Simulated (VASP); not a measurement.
# Li3Mg (Pmm2) in VASP: further runs

The runs below take Li3Mg through single point, with BLYP, PBEsol, LDA.

Program: VASP 6.6.1. These are calculated values, not measurements. Logs are shortened: lines on timing, memory, paths and dates and some standing lists are left out, and cuts for length are marked.

**1. The cell of the first run**

The structure is orthorhombic, space group Pmm2 (No. 25). The conventional cell has a = 3.051 Å, b = 5.055 Å, c = 5.277 Å, α = 90.00°, β = 90.00°, γ = 90.00°. Li (site symmetry mm2) has 10 Li at 3.04 to 3.07 Å and 2 Mg at 3.12 Å within 4.0 Å. Li (site symmetry mm2) has 8 Li at 3.04 to 3.11 Å and 4 Mg at 3.06 Å within 4.0 Å. Within 4.0 Å of Li (site symmetry mm2) lie 4 Mg at 3.02 to 3.08 Å and 8 Li at 3.05 to 3.11 Å. Within 4.0 Å of Mg (site symmetry mm2) lie 10 Li at 3.02 to 3.12 Å and 2 Mg at 3.05 Å.

**2. Single point, BLYP**

INCAR

```
SYSTEM = Li3Mg
PREC = Accurate
ENCUT = 520
EDIFF = 1E-6
ISMEAR = -1
SIGMA = 0.1
LREAL = .False.
LASPH = .True.
NELM = 60
ALGO = Normal
ISIF = 2
LWAVE = .False.
LCHARG = .False.
GGA = B5
ALDAX = 1.0
AGGAX = 1.0
AGGAC = 1.0
ALDAC = 0.0
NBANDS = 14
```

KPOINTS

```
regular mesh
0
Gamma
  8 5 5
  0 0 0
```

POSCAR

```
Li3Mg
1.0
    3.0512552300      0.0000000000      0.0000000000
    0.0000000000      5.0552671200      0.0000000000
    0.0000000000      0.0000000000      5.2769431000
Li Mg
3 1
Direct
    0.0000000000      0.0000000000      0.9945255000
    0.5000000000      0.0000000000      0.4934036100
    0.5000000000      0.5000000000      0.8360069900
    0.0000000000      0.5000000000      0.3427309000
```

Potentials or basis: VASP PAW PBE potentials, release 64 (Li_sv, Mg).

On the command line:

```bash
cat potpaw_PBE.64/Li_sv/POTCAR potpaw_PBE.64/Mg/POTCAR > POTCAR
mpirun -np 1 vasp_std > vasp.out
```

OUTCAR:

```text
SYSTEM = Li3Mg
   PREC = Accurate
   ENCUT = 520
   EDIFF = 1E-6
   ISMEAR = -1
   LREAL = .False.
   LASPH = .True.
   NELM = 60
   ISIF = 2
   GGA = B5

 ion  position               nearest neighbor table
   1  0.000  0.000  0.995-   4 3.12   4 3.12
   2  0.500  0.000  0.493-   4 3.06   4 3.06   4 3.06   4 3.06
   3  0.500  0.500  0.836-   4 3.02   4 3.02   4 3.08   4 3.08
   4  0.000  0.500  0.343-   3 3.02   3 3.02   2 3.06   2 3.06   2 3.06   2 3.06   3 3.08   3 3.08
                             1 3.12   1 3.12

  LATTYP: Found a simple orthorhombic cell.
 ALAT       =     3.0512552300
 B/A-ratio  =     1.6567827792
 C/A-ratio  =     1.7294335289

  Lattice vectors:

 A1 = (   3.0512552300,   0.0000000000,   0.0000000000)
 A2 = (   0.0000000000,   5.0552671200,   0.0000000000)
 A3 = (   0.0000000000,   0.0000000000,   5.2769431000)

Analysis of symmetry for initial positions (statically):
=====================================================================
 Subroutine PRICEL returns:
 Original cell was already a primitive cell.

 Routine SETGRP: Setting up the symmetry group for a
 simple orthorhombic supercell.

 Subroutine GETGRP returns: Found  4 space group operations
 (whereof  4 operations were pure point group operations)
 out of a pool of  8 trial point group operations.

The static configuration has the point symmetry C_2v.

Analysis of symmetry for dynamics (positions and initial velocities):
=====================================================================
 Subroutine PRICEL returns:
 Original cell was already a primitive cell.

 Routine SETGRP: Setting up the symmetry group for a
 simple orthorhombic supercell.

 Subroutine GETGRP returns: Found  4 space group operations
 (whereof  4 operations were pure point group operations)
 out of a pool of  8 trial point group operations.

The dynamic configuration has the point symmetry C_2v.

 Subroutine INISYM returns: Found  4 space group operations
 (whereof  4 operations are pure point group operations),
 and found     1 'primitive' translations

----------------------------------------------------------------------------------------

                                     Primitive cell

  volume of cell :      81.3964

  direct lattice vectors                    reciprocal lattice vectors
     3.051255230  0.000000000  0.000000000     0.327733973  0.000000000  0.000000000
     0.000000000  5.055267120  0.000000000     0.000000000  0.197813484  0.000000000
     0.000000000  0.000000000  5.276943100     0.000000000  0.000000000  0.189503654

  length of vectors
     3.051255230  5.055267120  5.276943100     0.327733973  0.197813484  0.189503654

  position of ions in fractional coordinates (direct lattice)
     0.000000000  0.000000000  0.994525500
     0.500000000  0.000000000  0.493403610
     0.500000000  0.500000000  0.836006990
     0.000000000  0.500000000  0.342730900

  ion indices of the primitive-cell ions
   primitive index   ion index
                 1           1
                 2           2
                 3           3
                 4           4

----------------------------------------------------------------------------------------

 KPOINTS: regular mesh

Automatic generation of k-mesh.
 Grid dimensions read from file:
 generate k-points for:    8    5    5

 Generating k-lattice:

  Cartesian coordinates                     Fractional coordinates (reciprocal lattice)
     0.040966747  0.000000000  0.000000000     0.125000000  0.000000000  0.000000000
     0.000000000  0.039562697  0.000000000     0.000000000  0.200000000  0.000000000
     0.000000000  0.000000000  0.037900731     0.000000000  0.000000000  0.200000000

  Length of vectors
     0.040966747  0.039562697  0.037900731

  Shift w.r.t. Gamma in fractional coordinates (k-lattice)
     0.000000000  0.000000000  0.000000000

 Subroutine IBZKPT returns following result:
 ===========================================

 Found     45 irreducible k-points:

 Following reciprocal coordinates:
            Coordinates               Weight
  0.000000  0.000000  0.000000      1.000000
  0.125000  0.000000  0.000000      2.000000
  0.250000  0.000000  0.000000      2.000000
  0.375000  0.000000  0.000000      2.000000
  0.500000  0.000000  0.000000      1.000000
  0.000000  0.200000  0.000000      2.000000
[... 16 lines left out ...]
  0.250000  0.200000  0.200000      8.000000
  0.375000  0.200000  0.200000      8.000000
 [... further k-points ...]
   k-points           NKPTS =     45   k-points in BZ     NKDIM =     45   number of bands    NBANDS=     14
   number of dos      NEDOS =    301   number of ions     NIONS =      4
   total plane-waves  NPLWV =  38400
   dimension x,y,z NGX =    24 NGY =   40 NGZ =   40
   dimension x,y,z NGXF=    48 NGYF=   80 NGZF=   80
   ions per type =               3   1
   NGX,Y,Z   is equivalent  to a cutoff of  13.08, 13.15, 12.60 a.u.
   NGXF,Y,Z  is equivalent  to a cutoff of  26.15, 26.31, 25.20 a.u.
 SYSTEM =  Li3Mg
   PREC   = accura    normal or accurate (medium, high low for compatibility)
   ISTART =      0    job   : 0-new  1-cont  2-samecut
   ICHARG =      2    charge: 1-file 2-atom 10-const
   ISPIN  =      1    spin polarized calculation?
   LNONCOLLINEAR =      F non collinear calculations
   LSORBIT =      F    spin-orbit coupling
   LASPH  =      T    aspherical Exc in radial PAW
   ENCUT  =  520.0 eV  38.22 Ry    6.18 a.u.   5.67  9.40  9.81*2*pi/ulx,y,z
   NELM   =     60;   NELMIN=  2; NELMDL= -5     # of ELM steps
   EDIFF  = 0.1E-05   stopping-criterion for ELM
   LREAL  =      F    real-space projection
   EDIFFG = 0.1E-04   stopping-criterion for IOM
   NSW    =      0    number of steps for IOM
   IBRION =     -1    ionic relax: 0-MD 1-quasi-New 2-CG
   NFREE  =      0    steps in history (QN), initial steepest desc. (CG)
   ISIF   =      2    stress and relaxation
   ISYM   =      2    0-nonsym 1-usesym 2-fastsym
   POTIM  = 0.5000    time-step for ionic-motion
   TEBEG  =    0.0;   TEEND  =   0.0 temperature during run
   PSTRESS=    0.0 pullay stress
   NELECT =      11.0000    total number of electrons
   NUPDOWN=      -1.0000    fix difference up-down
   EMIN   =  10.00;   EMAX   =-10.00  energy-range for DOS
   EFERMI =   0.00;   METHOD = LEGACY
   ISMEAR =    -1;   SIGMA  =   0.10  broadening in eV -4-tet -1-fermi 0-gaus
   EFERMI_NEDOS =   21; number of points for ismear=-14 and -15
   IALGO  =     38    algorithm
   IMIX   =      4    mixing-type and parameters
     AMIX     =   0.40;   BMIX     =  1.00
     AMIX_MAG =   1.60;   BMIX_MAG =  1.00
  volume/ion in A,a.u.               =      20.35       137.32
  Fermi-wavevector in a.u.,A,eV,Ry     =   0.840112  1.587582  9.602839  0.705789
  Thomas-Fermi vector in A             =   1.954441
   LORBIT       =      0    0 simple, 1 ext, 2 COOP (PROOUT), +10 PAW based schemes
   GGA     = B5    functional components
   LHFCALC =     F    Hartree Fock is set to
   AEXX    =    0.0000 exact exchange contribution
   IVDW    =     0    specifies the selected vdW correction
   LEPSILON=     F    determine dielectric tensor
   LRPA    =     F    only Hartree local field effects (RPA)
 non-spin polarized calculation
  energy-cutoff  :      520.00
  volume of cell :       81.40
 maximum number of plane-waves:      2206
 NGX is ok and might be reduce to    24
   NGX = 11   NGY = 19   NGZ = 19

 number of electron      11.0000023 magnetization

 Free energy of the ion-electron system (eV)
  ---------------------------------------------------
  ext. energy  EPLUGINS =         0.00000000
  ---------------------------------------------------
  free energy    TOTEN  =        -5.70329476 eV

  energy without entropy =       -5.65793711  energy(sigma->0) =       -5.68061594

 E-fermi :   1.6596     XC(G=0):  -7.1030

 val. band max:        1.6209460744   @ k =   0.0000   0.4000   0.0000
 cond. band min:       1.6815420488   @ k =   0.2500   0.2000   0.4000
 fundamental gap:      0.0605959744
 Fermi energy:         1.6596100950

 k-point     1 :       0.0000    0.0000    0.0000
  band No.  band energies     occupation
      1     -45.6946      2.00000
      2     -45.4859      2.00000
      3     -45.4812      2.00000
      4      -3.1656      2.00000
      5       1.0669      1.99468
      6       1.1120      1.99166
      7       1.9934      0.06860
      8       3.4733      0.00000
      9       5.8126      0.00000
     10       6.8915      0.00000
     11       6.9323      0.00000
     12       8.7294      0.00000
     13       9.9574      0.00000
     14      13.7516      0.00000

 k-point     2 :       0.1250    0.0000    0.0000
  band No.  band energies     occupation
      1     -45.6937      2.00000
      2     -45.4851      2.00000
      3     -45.4803      2.00000
      4      -2.9448      2.00000
      5       1.2999      1.94665
      6       1.3534      1.91059
      7       2.1868      0.01021
      8       3.6021      0.00000
      9       6.0495      0.00000
     10       6.7791      0.00000
     11       7.1206      0.00000
     12       7.2081      0.00000
     13      10.5415      0.00000
     14      12.2387      0.00000

 k-point     3 :       0.2500    0.0000    0.0000
  band No.  band energies     occupation
      1     -45.6915      2.00000
      2     -45.4831      2.00000
      3     -45.4782      2.00000
      4      -2.2878      2.00000
      5       1.9869      0.07304
      6       2.0767      0.03042
      7       2.7477      0.00004
      8       3.9455      0.00000
      9       4.4925      0.00000
     10       6.7467      0.00000
     11       7.3104      0.00000
     12       7.7402      0.00000
     13       9.4561      0.00000
     14       9.9809      0.00000

 k-point     4 :       0.3750    0.0000    0.0000
  band No.  band energies     occupation
      1     -45.6894      2.00000
      2     -45.4810      2.00000
      3     -45.4762      2.00000
      4      -1.2125      2.00000
      5       2.1401      0.01625
      6       3.2770      0.00000
      7       3.2915      0.00000
      8       3.5841      0.00000
      9       4.3407      0.00000
     10       6.9175      0.00000
     11       6.9282      0.00000
     12       7.5273      0.00000
     13       8.0590      0.00000
     14       8.2636      0.00000

 k-point     5 :       0.5000    0.0000    0.0000
  band No.  band energies     occupation
      1     -45.6885      2.00000
      2     -45.4802      2.00000
      3     -45.4753      2.00000
      4       0.0256      2.00000
      5       0.5753      1.99996
      6       4.2298      0.00000
      7       4.3837      0.00000
      8       4.8429      0.00000
      9       4.8469      0.00000
     10       4.9240      0.00000
     11       5.0390      0.00000
[... 276 lines left out ...]
 k-point    22 :       0.1250    0.2000    0.2000
  band No.  band energies     occupation
      1     -45.6936      2.00000
      2     -45.4847      2.00000
      3     -45.4808      2.00000
      4      -2.6456      2.00000
      5       0.2820      2.00000
      6       0.6783      1.99989
      7       2.9208      0.00001
      8       4.5814      0.00000
      9       5.1186      0.00000
     10       6.9305      0.00000
     11       7.4546      0.00000
     12       9.4357      0.00000
     13      11.0562      0.00000
     14      11.3957      0.00000

 k-point    23 :       0.2500    0.2000    0.2000
  band No.  band energies     occupation
      1     -45.6915      2.00000
      2     -45.4826      2.00000
      3     -45.4787      2.00000
      4      -1.9762      2.00000
      5       0.9080      1.99891
      6       1.2881      1.95247
      7       3.4804      0.00000
      8       4.7097      0.00000
      9       5.3901      0.00000
     10       5.7135      0.00000
     11       7.3100      0.00000
     12       8.3480      0.00000
     13       8.9641      0.00000
     14      10.3371      0.00000

 k-point    24 :       0.3750    0.2000    0.2000
  band No.  band energies     occupation
      1     -45.6893      2.00000
      2     -45.4806      2.00000
      3     -45.4767      2.00000
      4      -0.8856      2.00000
      5       1.8216      0.33052
      6       2.2101      0.00810
      7       2.6219      0.00013
      8       4.8685      0.00000
      9       5.3002      0.00000
     10       5.7204      0.00000
     11       6.6665      0.00000
     12       7.2687      0.00000
     13       8.6304      0.00000
     14       8.8191      0.00000

 [... further k-points ...]
[... 5 lines left out ...]
  --------------------------------------------------------------------------------------
  -------------------------------------------------------------------------------------
  Total        0.3399372     -0.0338756     -0.1011979      0.0000000      0.0000000      0.0000000
  in kB        6.6912025     -0.6667956     -1.9919440      0.0000000      0.0000000      0.0000000
  external PRESSURE =       1.3441543 kB  Pullay stress =       0.0000000 kB

 VOLUME and BASIS-vectors are now :
 -----------------------------------------------------------------------------
  energy-cutoff  :      520.00
  volume of cell :       81.40
      direct lattice vectors                 reciprocal lattice vectors
     3.051255230  0.000000000  0.000000000     0.327733973  0.000000000  0.000000000
     0.000000000  5.055267120  0.000000000     0.000000000  0.197813484  0.000000000
     0.000000000  0.000000000  5.276943100     0.000000000  0.000000000  0.189503654

 POSITION                                       TOTAL-FORCE (eV/Angst)
 -----------------------------------------------------------------------------------
      0.00000      0.00000      5.24805         0.000000      0.000000      0.012334
      1.52563      0.00000      2.60366         0.000000      0.000000     -0.023081
      1.52563      2.52763      4.41156         0.000000      0.000000      0.039434
      0.00000      2.52763      1.80857         0.000000      0.000000     -0.028687
 -----------------------------------------------------------------------------------
    total drift:                                0.000000     -0.000000     -0.000523

  FREE ENERGIE OF THE ION-ELECTRON SYSTEM (eV)
  ---------------------------------------------------
  free  energy   TOTEN  =        -5.7032947594 eV

  energy  without entropy=       -5.6579371121  energy(sigma->0) =       -5.68061594
```

Wall time 27 s (1 thread of Intel Xeon Platinum 8488C (Sapphire Rapids), shared host); peak memory 0.2 GiB.

Results:

* Free energy: -5.7033 eV
* Largest force: 0.039 eV/Å
* Band gap on the k mesh: zero (an odd number of electrons rules out a gap without spin polarisation)

Forces in eV/Å, atoms in the order of the input:
```
Li   0.000  0.000  0.012
Li   0.000  0.000 -0.023
Li   0.000  0.000  0.039
Mg   0.000  0.000 -0.029
```

Caveat: the cutoff is under 1.25 times the usual one of these potentials, so pressure, stress and relaxed cells hold a basis-set (Pulay) error; the PAW data sets were made with another functional, which shifts forces and pressure a little.

(Part 1 of 2 ends here.)

The gap in the log of VASP goes by the Fermi energy; the results here count the filled bands.